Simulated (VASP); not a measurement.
# Co2Pd (P-3m1) in VASP: notebook

Runs on Co2Pd. Level: PBEsol. Tasks: single point.

Everything below comes from runs of VASP 6.6.1. Logs are shortened: lines on timing, memory, paths and dates and some standing lists are left out, and cuts for length are marked.

**1. The cell of the first run**

It takes space group P-3m1 (No. 164, trigonal). Conventional cell: a = 2.638 Å, b = 2.638 Å, c = 6.319 Å, α = 90.00°, β = 90.00°, γ = 120.00°. Within 3.5 Å of Pd (site symmetry -3m) lie 6 Pd at 2.64 Å and 6 Co at 2.68 Å. Co (site symmetry 3m) has 9 Co at 2.43 to 2.64 Å and 3 Pd at 2.68 Å within 3.2 Å.

**2. Single point, PBEsol, collinear spin, ferromagnetic start**

INCAR reads:

```
  PREC = Accurate
  ENCUT = 520
  EDIFF = 1E-6
  ISMEAR = -1
  SIGMA = 0.05
  LREAL = False
  LASPH = True
  NELM = 150
  ALGO = Normal
  ISIF = 2
  LWAVE = False
  LCHARG = False
  ISPIN = 2
  MAGMOM = 0 1 1
  LORBIT = 11
  NUPDOWN = 2.0
  LMAXMIX = 4
  GGA = PS
  NBANDS = 25
```

KPOINTS reads:

```
Automatic mesh
0
Gamma
  10 10 4
```

POSCAR reads:

```
Co2Pd
1.0
    2.6379305253      0.0000000000      0.0000000000
   -1.3189652627      2.2845148484      0.0000000000
    0.0000000000      0.0000000000      6.3193440000
Pd Co
1 2
Direct
    0.0000000000      0.0000000000      0.0000000000
    0.6666666667      0.3333333333      0.3497780000
    0.3333333333      0.6666666667      0.6502220000
```

Potentials or basis: VASP PAW PBE potentials, release 64 (Pd, Co).

Started as:

```bash
$ cat potpaw_PBE.64/Pd/POTCAR potpaw_PBE.64/Co/POTCAR > POTCAR
$ mpirun -np 1 vasp_std > vasp.out
```

OUTCAR:

```text
PREC = Accurate
   ENCUT = 520
   EDIFF = 1E-6
   ISMEAR = -1
   LREAL = False
   LASPH = True
   NELM = 150
   ISIF = 2
   ISPIN = 2
   LORBIT = 11
   NUPDOWN = 2.0
   GGA = PS

 ion  position               nearest neighbor table
   1  0.000  0.000  0.000-   2 2.68   3 2.68   2 2.68   3 2.68   2 2.68   3 2.68
   2  0.667  0.333  0.350-   3 2.43   3 2.43   3 2.43   1 2.68   1 2.68   1 2.68
   3  0.333  0.667  0.650-   2 2.43   2 2.43   2 2.43   1 2.68   1 2.68   1 2.68

  LATTYP: Found a hexagonal cell.
 ALAT       =     2.6379305253
 C/A-ratio  =     2.3955687761

  Lattice vectors:

 A1 = (   2.6379305253,   0.0000000000,   0.0000000000)
 A2 = (  -1.3189652627,   2.2845148484,   0.0000000000)
 A3 = (   0.0000000000,   0.0000000000,   6.3193440000)

Analysis of symmetry for initial positions (statically):
=====================================================================
 Subroutine PRICEL returns:
 Original cell was already a primitive cell.

 Routine SETGRP: Setting up the symmetry group for a
 hexagonal supercell.

 Subroutine GETGRP returns: Found 12 space group operations
 (whereof 12 operations were pure point group operations)
 out of a pool of 24 trial point group operations.

The static configuration has the point symmetry D_3d.

Analysis of symmetry for dynamics (positions and initial velocities):
=====================================================================
 Subroutine PRICEL returns:
 Original cell was already a primitive cell.

 Routine SETGRP: Setting up the symmetry group for a
 hexagonal supercell.

 Subroutine GETGRP returns: Found 12 space group operations
 (whereof 12 operations were pure point group operations)
 out of a pool of 24 trial point group operations.

The dynamic configuration has the point symmetry D_3d.

Analysis of structural, dynamic, and magnetic symmetry:
=====================================================================
 Subroutine PRICEL returns:
 Original cell was already a primitive cell.

 Routine SETGRP: Setting up the symmetry group for a
 hexagonal supercell.

 Subroutine GETGRP returns: Found 12 space group operations
 (whereof 12 operations were pure point group operations)
 out of a pool of 24 trial point group operations.

The overall configuration has the point symmetry D_3d.

 Subroutine INISYM returns: Found 12 space group operations
 (whereof 12 operations are pure point group operations),
 and found     1 'primitive' translations

----------------------------------------------------------------------------------------

                                     Primitive cell

  volume of cell :      38.0828

  direct lattice vectors                    reciprocal lattice vectors
     2.637930525  0.000000000  0.000000000     0.379085040  0.218864850  0.000000000
    -1.318965263  2.284514848  0.000000000     0.000000000  0.437729700  0.000000000
     0.000000000  0.000000000  6.319344000     0.000000000  0.000000000  0.158244273

  length of vectors
     2.637930525  2.637930525  6.319344000     0.437729700  0.437729700  0.158244273

  position of ions in fractional coordinates (direct lattice)
     0.000000000  0.000000000  0.000000000
     0.666666667  0.333333333  0.349778000
     0.333333333  0.666666667  0.650222000

  ion indices of the primitive-cell ions
   primitive index   ion index
                 1           1
                 2           2
                 3           3

----------------------------------------------------------------------------------------

 KPOINTS: Automatic mesh

Automatic generation of k-mesh.
 Grid dimensions read from file:
 generate k-points for:   10   10    4

 Generating k-lattice:

  Cartesian coordinates                     Fractional coordinates (reciprocal lattice)
     0.037908504  0.021886485  0.000000000     0.100000000  0.000000000  0.000000000
     0.000000000  0.043772970  0.000000000     0.000000000  0.100000000  0.000000000
     0.000000000  0.000000000  0.039561068     0.000000000  0.000000000  0.250000000

  Length of vectors
     0.043772970  0.043772970  0.039561068

  Shift w.r.t. Gamma in fractional coordinates (k-lattice)
     0.000000000  0.000000000  0.000000000

 Subroutine IBZKPT returns following result:
 ===========================================

 Found     50 irreducible k-points:

 Following reciprocal coordinates:
            Coordinates               Weight
  0.000000  0.000000  0.000000      1.000000
  0.100000  0.000000  0.000000      6.000000
  0.200000  0.000000  0.000000      6.000000
  0.300000  0.000000  0.000000      6.000000
  0.400000  0.000000  0.000000      6.000000
  0.500000  0.000000  0.000000      3.000000
[... 16 lines left out ...]
  0.000000  0.400000  0.250000      6.000000
  0.500000  0.000000  0.250000      6.000000
 [... further k-points ...]
   k-points           NKPTS =     50   k-points in BZ     NKDIM =     50   number of bands    NBANDS=     25
   number of dos      NEDOS =    301   number of ions     NIONS =      3
   total plane-waves  NPLWV =  19200
   dimension x,y,z NGX =    20 NGY =   20 NGZ =   48
   dimension x,y,z NGXF=    40 NGYF=   40 NGZF=   96
   ions per type =               1   2
   NGX,Y,Z   is equivalent  to a cutoff of  12.60, 12.60, 12.63 a.u.
   NGXF,Y,Z  is equivalent  to a cutoff of  25.21, 25.21, 25.26 a.u.
 SYSTEM =  unknown system
   PREC   = accura    normal or accurate (medium, high low for compatibility)
   ISTART =      0    job   : 0-new  1-cont  2-samecut
   ICHARG =      2    charge: 1-file 2-atom 10-const
   ISPIN  =      2    spin polarized calculation?
   LNONCOLLINEAR =      F non collinear calculations
   LSORBIT =      F    spin-orbit coupling
   LASPH  =      T    aspherical Exc in radial PAW
   ENCUT  =  520.0 eV  38.22 Ry    6.18 a.u.   4.90  4.90 11.75*2*pi/ulx,y,z
   NELM   =    150;   NELMIN=  2; NELMDL= -5     # of ELM steps
   EDIFF  = 0.1E-05   stopping-criterion for ELM
   LREAL  =      F    real-space projection
   EDIFFG = 0.1E-04   stopping-criterion for IOM
   NSW    =      0    number of steps for IOM
   IBRION =     -1    ionic relax: 0-MD 1-quasi-New 2-CG
   NFREE  =      0    steps in history (QN), initial steepest desc. (CG)
   ISIF   =      2    stress and relaxation
   ISYM   =      2    0-nonsym 1-usesym 2-fastsym
   POTIM  = 0.5000    time-step for ionic-motion
   TEBEG  =    0.0;   TEEND  =   0.0 temperature during run
   PSTRESS=    0.0 pullay stress
   NELECT =      28.0000    total number of electrons
   NUPDOWN=       2.0000    fix difference up-down
   EMIN   =  10.00;   EMAX   =-10.00  energy-range for DOS
   EFERMI =   0.00;   METHOD = LEGACY
   ISMEAR =    -1;   SIGMA  =   0.05  broadening in eV -4-tet -1-fermi 0-gaus
   EFERMI_NEDOS =   21; number of points for ismear=-14 and -15
   IALGO  =     38    algorithm
   IMIX   =      4    mixing-type and parameters
     AMIX     =   0.40;   BMIX     =  1.00
     AMIX_MAG =   1.60;   BMIX_MAG =  1.00
  volume/ion in A,a.u.               =      12.69        85.67
  Fermi-wavevector in a.u.,A,eV,Ry     =   1.477580  2.792222 29.704828  2.183243
  Thomas-Fermi vector in A             =   2.591967
   LORBIT       =     11    0 simple, 1 ext, 2 COOP (PROOUT), +10 PAW based schemes
   GGA     = PS    functional components
   LHFCALC =     F    Hartree Fock is set to
   AEXX    =    0.0000 exact exchange contribution
   IVDW    =     0    specifies the selected vdW correction
   LEPSILON=     F    determine dielectric tensor
   LRPA    =     F    only Hartree local field effects (RPA)
 spin polarized calculation
  energy-cutoff  :      520.00
  volume of cell :       38.08
 maximum number of plane-waves:      1043
   NGX =  9   NGY =  9   NGZ = 23

 number of electron      27.9999999 magnetization       2.0000000

 Free energy of the ion-electron system (eV)
  ---------------------------------------------------
  ext. energy  EPLUGINS =         0.00000000
  ---------------------------------------------------
  free energy    TOTEN  =       -20.71563828 eV

  energy without entropy =      -20.66040172  energy(sigma->0) =      -20.68802000

 E-fermi :   9.6127     XC(G=0): -13.2394

 val. band max:        9.6014290032   @ k =   0.3000   0.1000   0.2500
 cond. band min:       9.1077425357   @ k =   0.0000   0.1000   0.2500
 fundamental gap:     -0.4936864676
 Fermi energy:         9.1046384172

 spin component 1

 k-point     1 :       0.0000    0.0000    0.0000
  band No.  band energies     occupation
      1       1.2704      1.00000
      2       3.5385      1.00000
      3       4.6198      1.00000
      4       6.2104      1.00000
      5       6.2104      1.00000
      6       6.6419      1.00000
[... 17 lines left out ...]
     24      31.9354      0.00000
     25      31.9753      0.00000
[... 621 lines left out ...]
      3       5.2096      1.00000
      4       5.5761      1.00000
      5       6.0485      1.00000
      6       6.7240      1.00000
[... 17 lines left out ...]
     24      23.6423      0.00000
     25      26.2827      0.00000

 [... further k-points ...]

 spin component 2

 k-point     1 :       0.0000    0.0000    0.0000
  band No.  band energies     occupation
      1       1.2560      1.00000
      2       3.4798      1.00000
      3       4.8798      1.00000
      4       6.0914      1.00000
      5       6.0914      1.00000
      6       6.6982      1.00000
[... 17 lines left out ...]
     24      32.0973      0.00000
     25      32.1316      0.00000
[... 621 lines left out ...]
      3       5.6049      1.00000
      4       6.2419      1.00000
      5       6.7762      1.00000
      6       7.1619      1.00000
[... 17 lines left out ...]
     24      23.7519      0.00000
     25      26.3735      0.00000

 [... further k-points ...]

------------------------ aborting loop because EDIFF is reached ----------------------------------------

  FORCE on cell =-STRESS in cart. coord.  units (eV):
  Direction    XX          YY          ZZ          XY          YZ          ZX
  --------------------------------------------------------------------------------------
  -------------------------------------------------------------------------------------
  Total       -3.6143785     -3.6143785     -3.4867553      0.0000000      0.0000000      0.0000000
  in kB     -152.0599617   -152.0599617   -146.6907441      0.0000000      0.0000000      0.0000000
  external PRESSURE =    -150.2702225 kB  Pullay stress =       0.0000000 kB

 VOLUME and BASIS-vectors are now :
 -----------------------------------------------------------------------------
  energy-cutoff  :      520.00
  volume of cell :       38.08
      direct lattice vectors                 reciprocal lattice vectors
     2.637930525  0.000000000  0.000000000     0.379085040  0.218864850  0.000000000
    -1.318965263  2.284514848  0.000000000     0.000000000  0.437729700  0.000000000
     0.000000000  0.000000000  6.319344000     0.000000000  0.000000000  0.158244273

 POSITION                                       TOTAL-FORCE (eV/Angst)
 -----------------------------------------------------------------------------------
      0.00000      0.00000      0.00000         0.000000      0.000000      0.000000
      1.31897      0.76150      2.21037        -0.000000      0.000000      0.342488
     -0.00000      1.52301      4.10898         0.000000      0.000000     -0.342488
 -----------------------------------------------------------------------------------
    total drift:                                0.000000     -0.000000     -0.000000

  FREE ENERGIE OF THE ION-ELECTRON SYSTEM (eV)
  ---------------------------------------------------
  free  energy   TOTEN  =       -20.7156382784 eV

  energy  without entropy=      -20.6604017193  energy(sigma->0) =      -20.68802000

 total charge

# of ion       s       p       d       tot
------------------------------------------
    1        0.540   0.580   8.470   9.590
    2        0.439   0.424   7.233   8.096
    3        0.439   0.424   7.233   8.096
--------------------------------------------------
tot          1.418   1.429  22.935  25.782

 magnetization (x)

# of ion       s       p       d       tot
------------------------------------------
    1       -0.013  -0.031  -0.141  -0.185
    2       -0.012  -0.029   1.159   1.118
    3       -0.012  -0.029   1.159   1.118
--------------------------------------------------
tot         -0.037  -0.090   2.177   2.051
```

It took 3.2 min on 1 thread of Intel Xeon 8259CL, shared host; peak memory 0.22 GiB.

What came out:

| Item | Value |
| --- | --- |
| Free energy | -20.7156 eV |
| Pressure | -15.0 GPa |
| Largest force | 0.342 eV/Å |
| Net moment | 2.00 μB per cell |
| Site moments | Pd -0.18; Co +1.12 μB |
| Valence electrons inside the program's atomic spheres | Pd 9.59; Co 8.10 |

Forces on the atoms (eV/Å):
```
Pd   0.000  0.000  0.000
Co   0.000  0.000  0.342
Co   0.000  0.000 -0.342
```

Stress tensor (GPa, compression positive):
```
-15.21   0.00   0.00
  0.00 -15.21   0.00
  0.00   0.00 -14.67
```

Caveat: the cell stands under tension; the PAW data sets were made with another functional, which shifts forces and pressure a little; the total moment is fixed, so each spin has its own Fermi level and the state may be an excited one.

**3. Single point, PBEsol, collinear spin, ferromagnetic start**

INCAR reads:

```
SYSTEM = Co2Pd
  PREC = Accurate
  ENCUT = 520
  EDIFF = 1E-7
  ISMEAR = -1
  SIGMA = 0.05
  LREAL = .FALSE.
  LASPH = .TRUE.
  NELM = 150
  ALGO = Normal
  ISIF = 2
  LWAVE = .FALSE.
  LCHARG = .FALSE.
  ISPIN = 2
  MAGMOM = 0 1.5 1.5
  LORBIT = 11
  NUPDOWN = 3.0
  LMAXMIX = 4
  GGA = PS
  NBANDS = 25
```

KPOINTS reads:

```
Automatic mesh
0
G
  10 10 4
  0 0 0
```

POSCAR is that of step 2.

Potentials or basis: VASP PAW PBE potentials, release 64 (Pd, Co).

Started as:

```bash
$ cat potpaw_PBE.64/Pd/POTCAR potpaw_PBE.64/Co/POTCAR > POTCAR
$ mpirun -np 1 vasp_std > vasp.out
```

It took 3.1 min on 1 thread of Intel Xeon 8259CL, shared host; peak memory 0.22 GiB.

It converged, with:

| Property | Result |
| --- | --- |
| Free energy | -20.9853 eV |
| Pressure | -12.4 GPa |
| Largest force | 0.226 eV/Å |
| Net moment | 3.00 μB per cell |
| Site moments | Pd -0.11; Co +1.58 μB |
| Valence electrons inside the program's atomic spheres | Pd 9.60; Co 8.09 |

Forces on the atoms (eV/Å):
```
Pd   0.000  0.000  0.000
Co   0.000  0.000  0.226
Co   0.000  0.000 -0.226
```

Stress tensor (GPa, compression positive):
```
-12.93   0.00   0.00
  0.00 -12.93   0.00
  0.00   0.00 -11.34
```

Caveat: the cell stands under tension; the PAW data sets were made with another functional, which shifts forces and pressure a little; the total moment is fixed, so each spin has its own Fermi level and the state may be an excited one.

(Continued in part 2 of 2.)
